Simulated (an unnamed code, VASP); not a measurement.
## BaAs2Pd2: VASP beside the unnamed code

Wanted: the spread between two codes on one cell, functional and k mesh. The cell comes out of the VASP series on this material, whose earlier steps may have relaxed, scaled or displaced it; both programs get it as it stands.

Method: plane waves, with VASP 6.6.1 beside it; relaxation of cell and atoms at PBE, in the unnamed code.

## 1. The structure

Symmetry: I4/mmm, No. 139, tetragonal system. Conventional cell: a = 4.531 Å, b = 4.531 Å, c = 10.671 Å, α = 90.00°, β = 90.00°, γ = 90.00°. Ba has 8 Pd at 3.50 Å and 10 As at 3.50 to 3.92 Å nearest. Nearest to Pd lie 4 As at 2.59 Å and 4 Pd at 3.20 Å and 4 Ba at 3.50 Å. Nearest to As lie 4 Pd at 2.59 Å and 1 As at 2.83 Å and 5 Ba at 3.50 to 3.92 Å. Farther neighbours are not listed.

## 2. The unnamed code: relaxation of cell and atoms, PBE

The unnamed code runs on its default PAW (the set named soft_2) files.

The relaxed volume is the usual yardstick between codes: its relative difference is about their pressure difference at one cell divided by the bulk modulus.

The input, input.yaml:

```yaml
crystal:
  lattice:
    - [-2.265294132, 2.265294132, 5.3353765615]
    - [2.265294132, -2.265294132, 5.3353765615]
    - [2.265294132, 2.265294132, -5.3353765615]
  atoms:
    - { symbol: Ba, position: [0.0, 0.0, 0.0] }
    - { symbol: Pd, position: [0.75, 0.25, 0.5] }
    - { symbol: Pd, position: [0.25, 0.75, 0.5] }
    - { symbol: As, position: [0.3675403671, 0.3675403671, 0.0] }
    - { symbol: As, position: [0.6324596329, 0.6324596329, 0.0] }
hamiltonian:
  xc: pbe
  pseudopotentials: { kind: paw }
kpoints:
  mp_grid: { grid: [10, 10, 10] }
scf:
  occupations: { method: methfessel_paxton, width: 0.15 }
relax:
  f_tol: 0.01
  max_steps: 60
  cell: { stress_tol: 0.05 }
output:
  forces: true
  stress: true
  write_density: true
  write_potential: true
  elf: true
  volumetric_format: npy
```

Run with:

```bash
> dft run input.yaml --threads 4 --pin off --max-ram 9216MiB --backend cpu --events-out ev --progress --plain --runs-dir out
```

Numbers of over 12 decimals in the logs are rounded to 6 here.

What it wrote:

```text
Engine: dft, aarch64-unknown-linux-gnu
Pseudopotentials: kind: paw
Pseudopotential: Ba, paw, valence charge 10, recommended cutoff 420 eV (normal), Ba.paw
Pseudopotential: Pd, paw, valence charge 18, recommended cutoff 420 eV (normal), Pd.paw
Pseudopotential: As, paw, valence charge 15, recommended cutoff 420 eV (normal), As.paw
Functional definition: PBE
  parameter kappa = 0.804
  parameter beta = 0.066725
  exchange = pbe_x(kappa = kappa, mu = beta*pi^2/3)
  correlation = pbe_c(beta = beta)
Crystal: 5 atoms, lattice volume = 109.515 Å³
Basis set: ecut = 420 eV, 2137 PW (Γ), exchange–correlation on 90×90×90 points (8 copies of the dense FFT grid, shifted against one another)
Bands: 46, of which v1, the nominal top of the filled ones, is band 38 counted from 1 (37 counted from 0)
Symmetry: 16 space group operations
Space group: I4/mmm (ITA 139), of the structure as read, at distance tolerance 4.8e-5 Å
k-points: 102 of 1000
Non-local potential: Ba, projectors of the file, l = 0: 3, l = 1: 2, l = 2: 2, l = 3: 2
Non-local potential: Pd, projectors of the file, l = 0: 2, l = 1: 2, l = 2: 2, l = 3: 1
Non-local potential: As, projectors of the file, l = 0: 2, l = 1: 2, l = 2: 3, l = 3: 1
PAW form: soft (Blöchl's): semilocal exchange-correlation on the pseudo side does not see the compensation charge
PAW one-centre angular grid: Ba, 194 points (default); XC on 64 Gauss nodes
PAW one-centre angular grid: Pd, 590 points (default); XC on 64 Gauss nodes
PAW one-centre angular grid: As, 590 points (default); XC on 64 Gauss nodes
Initial density: superposition of atomic densities (neutral atoms: chi_scale 0, normalization atom), corrected by the library's trained network
Initial wavefunctions: pseudopotential atomic-orbital guess
Functional: x = pbe(κ = 0.804, μ = 0.219515), c = pbe(β = 0.066725)
SCF iter   1: F=—  HF=-29611.317514 eV  |F-HF|=—  |Δ(HF+E_count)|=         —  Δρ=3.70e-3  dr2=3.01e-2  ethr=1.77e-3  ⟨swp⟩=7.7  Hψ=19141  notcnv=0  defer=13
preconditioner: auto → Kerker (q_TF=auto, 2.567 Å⁻¹)  [metal: Δε(μ)=0.013 eV  Ē_g=8.716 eV  σ=0.150 eV  W_gap=0.07  n_scr=32 (ndim 8)  ℏωp=21.9 eV  f_vac=0.003  D(μ)=1.82/eV (n_scr^D=10)]
SCF iter   2: F=—  HF=-29611.315772 eV  |F-HF|=—  |Δ(HF+E_count)|=   1.74e-3  S|Δr|=    0.00e0  Δρ=1.66e-3  dr2=6.30e-3  ethr=3.96e-5  ⟨swp⟩=2.0  Hψ=6621  notcnv=0  defer=14
SCF iter   3: F=—  HF=-29611.314911 eV  |F-HF|=—  |Δ(HF+E_count)|=   8.61e-4  S|Δr|=    0.00e0  Δρ=5.47e-4  dr2=9.29e-4  ethr=8.29e-6  ⟨swp⟩=2.0  Hψ=6421  notcnv=0  defer=14
SCF iter   4: F=—  HF=-29611.314749 eV  |F-HF|=—  |Δ(HF+E_count)|=   1.62e-4  S|Δr|=    0.00e0  Δρ=1.43e-4  dr2=3.77e-5  ethr=1.22e-6  ⟨swp⟩=2.0  Hψ=6374  notcnv=0  defer=14
SCF iter   5: F=—  HF=-29611.314808 eV  |F-HF|=—  |Δ(HF+E_count)|=   5.92e-5  S|Δr|=    0.00e0  Δρ=5.60e-5  dr2=8.83e-6  ethr=4.96e-8  ⟨swp⟩=2.0  Hψ=8233  notcnv=0  defer=14
SCF iter   6: F=—  HF=-29611.314804 eV  |F-HF|=—  |Δ(HF+E_count)|=   3.35e-6  S|Δr|=    0.00e0  Δρ=2.55e-5  dr2=2.09e-6  ethr=1.16e-8  ⟨swp⟩=2.0  Hψ=7623  notcnv=0  defer=14
SCF iter   7: F=—  HF=-29611.314804 eV  |F-HF|=—  |Δ(HF+E_count)|=   3.01e-7  S|Δr|=    0.00e0  Δρ=6.99e-6  dr2=1.61e-7  ethr=2.75e-9  ⟨swp⟩=2.0  Hψ=7139  notcnv=0  defer=14
SCF iter   8: F=-29611.314804 eV  HF=-29611.314804 eV  |F-HF|=8.09e-9  |Δ(HF+E_count)|=   3.48e-8  S|Δr|=    0.00e0  Δρ=2.53e-6  dr2=1.64e-8  ethr=1.32e-10  ⟨swp⟩=8.5  Hψ=29686  notcnv=0
SCF 1 converged in 8 iterations: F = -29611.314804 eV  dr2 = 1.64e-8
  greatest PAW one-centre occupation: 0.999 electrons in one spin orbital (limit 2), on the As atom at site 4 (counted from 0), in its partial waves of l = 2
relax step   1: F+E_penalty+E_count = -29611.31480415 eV  Δ(F+E_penalty+E_count) = +0.000e0 eV  max|allowed force component| = 2.248e-2 eV/Å  Δτ_max = 0.0000 Å  P = -0.396 GPa  Ω = 109.515 Å³  (8 SCF iters, dr2 threshold 1.00e-7 eV, accepted)
[...]
relax step   2: F+E_penalty+E_count = -29611.31613657 eV  Δ(F+E_penalty+E_count) = -1.332e-3 eV  max|allowed force component| = 2.561e-2 eV/Å  Δτ_max = 0.0080 Å  P = +0.145 GPa  Ω = 108.605 Å³  energy of the carried Pulay correction = +1.634e-4 eV  (6 SCF iters, dr2 threshold 5.00e-7 eV, accepted)
[...]
relax step   3: F+E_penalty+E_count = -29611.31631954 eV  Δ(F+E_penalty+E_count) = -1.830e-4 eV  max|allowed force component| = 1.482e-2 eV/Å  Δτ_max = 0.0014 Å  P = +0.050 GPa  Ω = 108.685 Å³  energy of the carried Pulay correction = +1.489e-4 eV  (5 SCF iters, dr2 threshold 1.00e-7 eV, accepted)
[...]
relax step   4: F+E_penalty+E_count = -29611.31641665 eV  Δ(F+E_penalty+E_count) = -9.710e-5 eV  max|allowed force component| = 6.146e-4 eV/Å  Δτ_max = 0.0032 Å  P = -0.004 GPa  Ω = 108.668 Å³  energy of the carried Pulay correction = +1.520e-4 eV  (6 SCF iters, dr2 threshold 1.66e-8 eV, accepted)
[...]
relax step   5: F+E_penalty+E_count = -29611.31626190 eV  Δ(F+E_penalty+E_count) = +1.547e-4 eV  max|allowed force component| = 6.149e-4 eV/Å  Δτ_max = 0.0000 Å  P = -0.003 GPa  Ω = 108.668 Å³  stress off target by 3.53e-3 GPa  SCF on the basis re-selected at this cell (its energy is not comparable with the rows above)  (6 SCF iters)
basis re-selected at this cell: Δ(F+E_penalty+E_count) = +1.547e-4 eV, ΔP = +0.001 GPa vs the last step (what re-selecting the basis moved, of the pressure what is left beyond the Pulay correction that the steps carried, after the strain that the cell walked since its last selection, with what the two solves' SCF thresholds leave and, on support functions, any second-order correction that the steps lacked; it is no m [...]
SCF converged after 6 iterations
Stability not checked: this state was not tested for a lower state beside it, because cold or Methfessel-Paxton smearing, or corrected tetrahedra, fill the levels in a way that the test cannot read (fill_not_monotonic; see scf.lower_state_search)
Free energy (F): -29611.316262 eV
Harris-Foulkes:  -29611.316262 eV  (|F-HF|=1.09e-11)
Internal energy: -29611.318831 eV  (E = F + TS)
E sigma→0 (E₀):  -29611.316904 eV
Entropy (-TS):   0.002569 eV (0.514 meV/atom)
Fermi energy:    13.138458 eV
--- Per-component energies (eV) ---
  E_band       = -909.721211
  E_kinetic    = 1405.145270
  E_local      = -9304.051062  (includes V_loc(G=0)·N_el)
  E_nonlocal   = -847.459658
  E_hartree    = 4395.585948
  E_xc         = -665.087728
  E_vxc        = -719.162224  (∫ρ·V_xc dr)
  E_paw        = -16399.625104  (= ΣΔE_a)
  E_vpaw       = -235.365818  (= ΣTr[D̂ρ^β])
  E_aug_tail   = 0.000440  (compensation charges beyond the density's cutoff)
  E_ewald      = -8195.826936
  E_smearing   = 0.002569  (= −TS)
  E_closure    = 0.000000  (closes the sum)
  Σ components = -29611.316262   (vs F -29611.316262, Δ=0.00e0)
--- Forces (eV/Å), atoms counted from 1 ---
  atom   1  Ba     0.00000000     0.00000000     0.00000000
  atom   2  Pd     0.00000000     0.00000000     0.00000000
  atom   3  Pd     0.00000000    -0.00000000     0.00000000
  atom   4  As    -0.00000000     0.00000000    -0.00061492
  atom   5  As    -0.00000000     0.00000000     0.00061492
  max |Σ_I F_I| component: 5.20e-18 eV/Å
--- Stress (GPa, compression-positive) ---
       -0.001993       0.000000       0.000000
        0.000000      -0.001993       0.000000
        0.000000       0.000000      -0.003532
  P = ⅓ Tr σ = -0.0025 GPa (-0.025 kbar)
--- Band table (eV; the first three rows and the last of 102) ---
  k-point 0: bands = [... 34 lower, 11.6625, 11.6625, 11.8121, 13.8036, 13.8681, 13.8681, 15.5709, 16.3857, ... 4 higher]
  k-point 1: bands = [... 34 lower, 11.1416, 11.6905, 12.1339, 13.2131, 13.4143, 14.7730, 15.9668, 16.5888, ... 4 higher]
  k-point 2: bands = [... 34 lower, 10.8935, 11.7310, 12.2559, 12.8347, 12.9334, 15.9871, 16.1881, 16.2950, ... 4 higher]
  k-point 101: bands = [... 34 lower, 11.9496, 11.9496, 13.3710, 13.5010, 14.2569, 15.1931, 15.1931, 15.6732, ... 4 higher]
--- Relaxed structure (4 steps of the walk, 4 accepted, 1 SCFs on fresh bases) ---
  F+E_penalty+E_count = -29611.31626190 eV   max|allowed force component| = 6.149e-4 eV/Å   (the final SCF, on the basis selected at the relaxed cell)
  cell:  # Å, volume = 108.6683 Å³
    - [-2.263044, 2.263044, 5.304652]
    - [2.263044, -2.263044, 5.304652]
    - [2.263044, 2.263044, -5.304652]
  atoms:
    - { symbol: Ba, position: [0, 0, 0] }
    - { symbol: Pd, position: [0.75, 0.25, 0.5] }
    - { symbol: Pd, position: [0.25, 0.75, 0.5] }
    - { symbol: As, position: [0.368728, 0.368728, 0] }
    - { symbol: As, position: [0.631272, 0.631272, 0] }
```

Elapsed: 37 s, on 4 threads of Arm Neoverse V1, shared host; peak memory 0.77 GiB.

(Continued in part 2 of 2.)

[Lines on the potential files, build, host, timing and source positions are cut from VASP's logs without a mark.]

[Logs are printed without paths, hosts, clocks, repeated set-up lines and the standing remarks that a program may print on its own settings, such as how far it seeks lower states.]

[Hosts, paths, dates, database ids (printed as entryN), source tags and the programs' standing remarks are cut or masked in the printed files.]
